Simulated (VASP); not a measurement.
# CuPd (Cmmm) in VASP: single point with PBEsol

Aim: the single point of CuPd with PBEsol.

All numbers are computed with VASP 6.6.1; they aren't measurements. Logs are shortened: lines on timing, memory, paths and dates and some standing lists are left out, and cuts for length are marked.

## Step 1: The cell of the first run

Symmetry: Cmmm, No. 65, orthorhombic system. Conventional cell: a = 3.035 Å, b = 4.394 Å, c = 4.188 Å, α = 90.00°, β = 90.00°, γ = 90.00°. Within 3.4 Å of Cu (site symmetry mmm) lie 8 Pd at 2.59 to 3.04 Å and 6 Cu at 2.67 to 3.03 Å. Within 3.4 Å of Pd (site symmetry mmm) lie 8 Cu at 2.59 to 3.04 Å and 6 Pd at 2.67 to 3.03 Å.

## Step 2: Single point, PBEsol

INCAR reads:

```
ALGO     = Normal         # electronic algorithm
EDIFF    = 1E-6           # SCF threshold, eV
ENCUT    = 520            # plane-wave cutoff, eV
GGA      = PS             # functional
ISIF     = 2              # what is computed and relaxed
ISMEAR   = 0              # smearing method
LASPH    = True           # aspherical terms in the spheres
LCHARG   = True           # write CHGCAR
LELF     = True           # ELF
LREAL    = False          # projectors in reciprocal space
LVHAR    = True         
LWAVE    = False          # write WAVECAR
NBANDS   = 18             # bands
NELM     = 60             # most SCF steps
PREC     = Accurate       # precision mode
SIGMA    = 0.05           # smearing width, eV
```

KPOINTS reads:

```
k-points
0
Gamma
  9 9 6
```

POSCAR reads:

```
CuPd
1.0
    1.5173270000     -2.1969700000      0.0000000000
    1.5173270000      2.1969700000      0.0000000000
    0.0000000000      0.0000000000      4.1879990000
Cu Pd
1 1
Direct
    0.0000000000      0.0000000000      0.0000000000
    0.5000000000      0.5000000000      0.5000000000
```

Potentials or basis: VASP PAW PBE potentials, release 64 (Cu, Pd).

On the command line:

```console
$ cat potpaw_PBE.64/Cu/POTCAR potpaw_PBE.64/Pd/POTCAR > POTCAR
$ mpirun -np 1 vasp_std > vasp.out
```

OUTCAR:

```text
EDIFF = 1E-6
   ENCUT = 520
   GGA = PS
   ISIF = 2
   ISMEAR = 0
   LASPH = True
   LREAL = False
   NELM = 60
   PREC = Accurate

 ion  position               nearest neighbor table
   1  0.000  0.000  0.000-   2 2.59   2 2.59   2 2.59   2 2.59   2 3.04   2 3.04   2 3.04   2 3.04

   2  0.500  0.500  0.500-   1 2.59   1 2.59   1 2.59   1 2.59   1 3.04   1 3.04   1 3.04   1 3.04

  LATTYP: Found a base centered orthorhombic cell.
 ALAT       =     3.0346540000
 B/A-ratio  =     1.4479212457
 C/A-ratio  =     1.3800581549

  Lattice vectors:

 A1 = (   1.5173270000,  -2.1969700000,   0.0000000000)
 A2 = (   1.5173270000,   2.1969700000,   0.0000000000)
 A3 = (   0.0000000000,   0.0000000000,   4.1879990000)

Analysis of symmetry for initial positions (statically):
=====================================================================
 Subroutine PRICEL returns:
 Original cell was already a primitive cell.

 Routine SETGRP: Setting up the symmetry group for a
 base centered orthorhombic supercell.

 Subroutine GETGRP returns: Found  8 space group operations
 (whereof  8 operations were pure point group operations)
 out of a pool of  8 trial point group operations.

The static configuration has the point symmetry D_2h.

Analysis of symmetry for dynamics (positions and initial velocities):
=====================================================================
 Subroutine PRICEL returns:
 Original cell was already a primitive cell.

 Routine SETGRP: Setting up the symmetry group for a
 base centered orthorhombic supercell.

 Subroutine GETGRP returns: Found  8 space group operations
 (whereof  8 operations were pure point group operations)
 out of a pool of  8 trial point group operations.

The dynamic configuration has the point symmetry D_2h.

 Subroutine INISYM returns: Found  8 space group operations
 (whereof  8 operations are pure point group operations),
 and found     1 'primitive' translations

----------------------------------------------------------------------------------------

                                     Primitive cell

  volume of cell :      27.9216

  direct lattice vectors                    reciprocal lattice vectors
     1.517327000 -2.196970000  0.000000000     0.329526859 -0.227586176  0.000000000
     1.517327000  2.196970000  0.000000000     0.329526859  0.227586176  0.000000000
     0.000000000  0.000000000  4.187999000     0.000000000  0.000000000  0.238777516

  length of vectors
     2.670010937  2.670010937  4.187999000     0.400478986  0.400478986  0.238777516

  position of ions in fractional coordinates (direct lattice)
     0.000000000  0.000000000  0.000000000
     0.500000000  0.500000000  0.500000000

  ion indices of the primitive-cell ions
   primitive index   ion index
                 1           1
                 2           2

----------------------------------------------------------------------------------------

 KPOINTS: k-points

Automatic generation of k-mesh.
 Grid dimensions read from file:
 generate k-points for:    9    9    6

 Generating k-lattice:

  Cartesian coordinates                     Fractional coordinates (reciprocal lattice)
     0.036614095 -0.025287353  0.000000000     0.111111111  0.000000000  0.000000000
     0.036614095  0.025287353  0.000000000     0.000000000  0.111111111  0.000000000
     0.000000000  0.000000000  0.039796253     0.000000000  0.000000000  0.166666667

  Length of vectors
     0.044497665  0.044497665  0.039796253

  Shift w.r.t. Gamma in fractional coordinates (k-lattice)
     0.000000000  0.000000000  0.000000000

 Subroutine IBZKPT returns following result:
 ===========================================

 Found    100 irreducible k-points:

 Following reciprocal coordinates:
            Coordinates               Weight
  0.000000  0.000000  0.000000      1.000000
  0.111111 -0.000000  0.000000      4.000000
  0.222222  0.000000  0.000000      4.000000
  0.333333  0.000000  0.000000      4.000000
  0.444444  0.000000  0.000000      4.000000
  0.111111  0.111111  0.000000      2.000000
[... 16 lines left out ...]
 -0.333333  0.333333  0.000000      2.000000
  0.444444  0.444444  0.000000      2.000000
 [... further k-points ...]
   k-points           NKPTS =    100   k-points in BZ     NKDIM =    100   number of bands    NBANDS=     18
   number of dos      NEDOS =    301   number of ions     NIONS =      2
   total plane-waves  NPLWV =  12800
   dimension x,y,z NGX =    20 NGY =   20 NGZ =   32
   dimension x,y,z NGXF=    40 NGYF=   40 NGZF=   64
   ions per type =               1   1
   NGX,Y,Z   is equivalent  to a cutoff of  12.45, 12.45, 12.70 a.u.
   NGXF,Y,Z  is equivalent  to a cutoff of  24.91, 24.91, 25.41 a.u.
 SYSTEM =  unknown system
   PREC   = accura    normal or accurate (medium, high low for compatibility)
   ISTART =      0    job   : 0-new  1-cont  2-samecut
   ICHARG =      2    charge: 1-file 2-atom 10-const
   ISPIN  =      1    spin polarized calculation?
   LNONCOLLINEAR =      F non collinear calculations
   LSORBIT =      F    spin-orbit coupling
   LASPH  =      T    aspherical Exc in radial PAW
   ENCUT  =  520.0 eV  38.22 Ry    6.18 a.u.   4.96  4.96  7.79*2*pi/ulx,y,z
   NELM   =     60;   NELMIN=  2; NELMDL= -5     # of ELM steps
   EDIFF  = 0.1E-05   stopping-criterion for ELM
   LREAL  =      F    real-space projection
   EDIFFG = 0.1E-04   stopping-criterion for IOM
   NSW    =      0    number of steps for IOM
   IBRION =     -1    ionic relax: 0-MD 1-quasi-New 2-CG
   NFREE  =      0    steps in history (QN), initial steepest desc. (CG)
   ISIF   =      2    stress and relaxation
   ISYM   =      2    0-nonsym 1-usesym 2-fastsym
   POTIM  = 0.5000    time-step for ionic-motion
   TEBEG  =    0.0;   TEEND  =   0.0 temperature during run
   PSTRESS=    0.0 pullay stress
   NELECT =      21.0000    total number of electrons
   NUPDOWN=      -1.0000    fix difference up-down
   EMIN   =  10.00;   EMAX   =-10.00  energy-range for DOS
   EFERMI =   0.00;   METHOD = LEGACY
   ISMEAR =     0;   SIGMA  =   0.05  broadening in eV -4-tet -1-fermi 0-gaus
   EFERMI_NEDOS =   21; number of points for ismear=-14 and -15
   IALGO  =     38    algorithm
   IMIX   =      4    mixing-type and parameters
     AMIX     =   0.40;   BMIX     =  1.00
     AMIX_MAG =   1.60;   BMIX_MAG =  1.00
  volume/ion in A,a.u.               =      13.96        94.21
  Fermi-wavevector in a.u.,A,eV,Ry     =   1.488794  2.813413 30.157420  2.216508
  Thomas-Fermi vector in A             =   2.601784
   LORBIT       =      0    0 simple, 1 ext, 2 COOP (PROOUT), +10 PAW based schemes
   GGA     = PS    functional components
   LHFCALC =     F    Hartree Fock is set to
   AEXX    =    0.0000 exact exchange contribution
   IVDW    =     0    specifies the selected vdW correction
   LEPSILON=     F    determine dielectric tensor
   LRPA    =     F    only Hartree local field effects (RPA)
 non-spin polarized calculation
 Gauss-broadening in eV      SIGMA  =   0.05
  energy-cutoff  :      520.00
  volume of cell :       27.92
 maximum number of plane-waves:       768
   NGX =  9   NGY =  9   NGZ = 15

 number of electron      21.0000012 magnetization

 Free energy of the ion-electron system (eV)
  ---------------------------------------------------
  ext. energy  EPLUGINS =         0.00000000
  ---------------------------------------------------
  free energy    TOTEN  =       -10.27780233 eV

  energy without entropy =      -10.27654820  energy(sigma->0) =      -10.27717527

 E-fermi :   7.7754     XC(G=0): -12.8470

 val. band max:        7.7733874281   @ k =   0.3333   0.0000   0.5000
 cond. band min:       7.7800654979   @ k =  -0.4444   0.4444   0.0000
 fundamental gap:      0.0066780698
 Fermi energy:         7.7753822787

 k-point     1 :       0.0000    0.0000    0.0000
  band No.  band energies     occupation
      1       0.0704      2.00000
      2       3.0179      2.00000
      3       4.1208      2.00000
      4       5.0986      2.00000
      5       5.2693      2.00000
      6       5.5074      2.00000
[... 10 lines left out ...]
     17      28.9317      0.00000
     18      29.2792      0.00000

 k-point     2 :       0.1111   -0.0000    0.0000
  band No.  band energies     occupation
      1       0.4013      2.00000
      2       3.2386      2.00000
      3       4.1802      2.00000
      4       5.0633      2.00000
      5       5.2847      2.00000
      6       5.5788      2.00000
[... 10 lines left out ...]
     17      28.1607      0.00000
     18      29.8978      0.00000

 k-point     3 :       0.2222    0.0000    0.0000
  band No.  band energies     occupation
      1       1.3255      2.00000
      2       3.6575      2.00000
      3       4.3665      2.00000
      4       4.8568      2.00000
      5       5.2109      2.00000
      6       5.5741      2.00000
[... 10 lines left out ...]
     17      26.2843      0.00000
     18      28.5372      0.00000

 k-point     4 :       0.3333    0.0000    0.0000
  band No.  band energies     occupation
      1       2.5653      2.00000
      2       3.7555      2.00000
      3       4.3720      2.00000
      4       4.7999      2.00000
      5       5.1391      2.00000
      6       5.2493      2.00000
[... 375 lines left out ...]
      4       4.3753      2.00000
      5       5.9232      2.00000
      6       6.3853      2.00000
[... 10 lines left out ...]
     17      24.4453      0.00000
     18      25.1124      0.00000

 k-point    23 :      -0.3333    0.3333    0.0000
  band No.  band energies     occupation
      1       2.6689      2.00000
      2       3.6517      2.00000
      3       3.8572      2.00000
      4       4.4871      2.00000
      5       5.7210      2.00000
      6       6.2120      2.00000
[... 10 lines left out ...]
     17      24.3849      0.00000
     18      27.0974      0.00000

 k-point    24 :       0.4444    0.4444    0.0000
  band No.  band energies     occupation
      1       2.8123      2.00000
      2       3.4712      2.00000
      3       3.8167      2.00000
      4       4.2755      2.00000
      5       6.4335      2.00000
      6       6.5228      2.00000
[... 10 lines left out ...]
     17      23.6369      0.00000
     18      23.7579      0.00000

 [... further k-points ...]
[... 5 lines left out ...]
  --------------------------------------------------------------------------------------
  -------------------------------------------------------------------------------------
  Total       -1.4468200     -1.7201645     -1.2645877     -0.0000000      0.0000000      0.0000000
  in kB      -83.0204728    -98.7053508    -72.5637420     -0.0000000      0.0000000      0.0000000
  external PRESSURE =     -84.7631886 kB  Pullay stress =       0.0000000 kB

 VOLUME and BASIS-vectors are now :
 -----------------------------------------------------------------------------
  energy-cutoff  :      520.00
  volume of cell :       27.92
      direct lattice vectors                 reciprocal lattice vectors
     1.517327000 -2.196970000  0.000000000     0.329526859 -0.227586176  0.000000000
     1.517327000  2.196970000  0.000000000     0.329526859  0.227586176  0.000000000
     0.000000000  0.000000000  4.187999000     0.000000000  0.000000000  0.238777516

 POSITION                                       TOTAL-FORCE (eV/Angst)
 -----------------------------------------------------------------------------------
      0.00000      0.00000      0.00000        -0.000000     -0.000000      0.000000
      1.51733      0.00000      2.09400         0.000000      0.000000      0.000000
 -----------------------------------------------------------------------------------
    total drift:                                0.000000      0.000000      0.000000

  FREE ENERGIE OF THE ION-ELECTRON SYSTEM (eV)
  ---------------------------------------------------
  free  energy   TOTEN  =       -10.2778023338 eV

  energy  without entropy=      -10.2765482035  energy(sigma->0) =      -10.27717527
```

It took 34 s on 1 thread of Intel Xeon Platinum 8375C at 2.90GHz (Ice Lake), shared host; peak memory 0.17 GiB.

Results:

```
Free energy : -10.2778 eV
Pressure    : -8.5 GPa
```

Levels at points of the mesh, in eV from the Fermi level:
| k point | band 7 | band 8 | band 9 | band 10 | band 11 | band 12 | band 13 | band 14 |
| --- | --- | --- | --- | --- | --- | --- | --- | --- |
| (0.00, 0.00, 0.00) | -1.48 | -1.46 | -1.00 | -0.69 | -0.01 | 1.05 | 6.73 | 15.43 |
| (0.00, 0.00, 0.50) | -1.72 | -1.67 | -1.48 | -1.33 | -1.26 | -0.73 | 13.91 | 16.35 |

Caveat: the PAW data sets were made with another functional, which shifts forces and pressure a little.
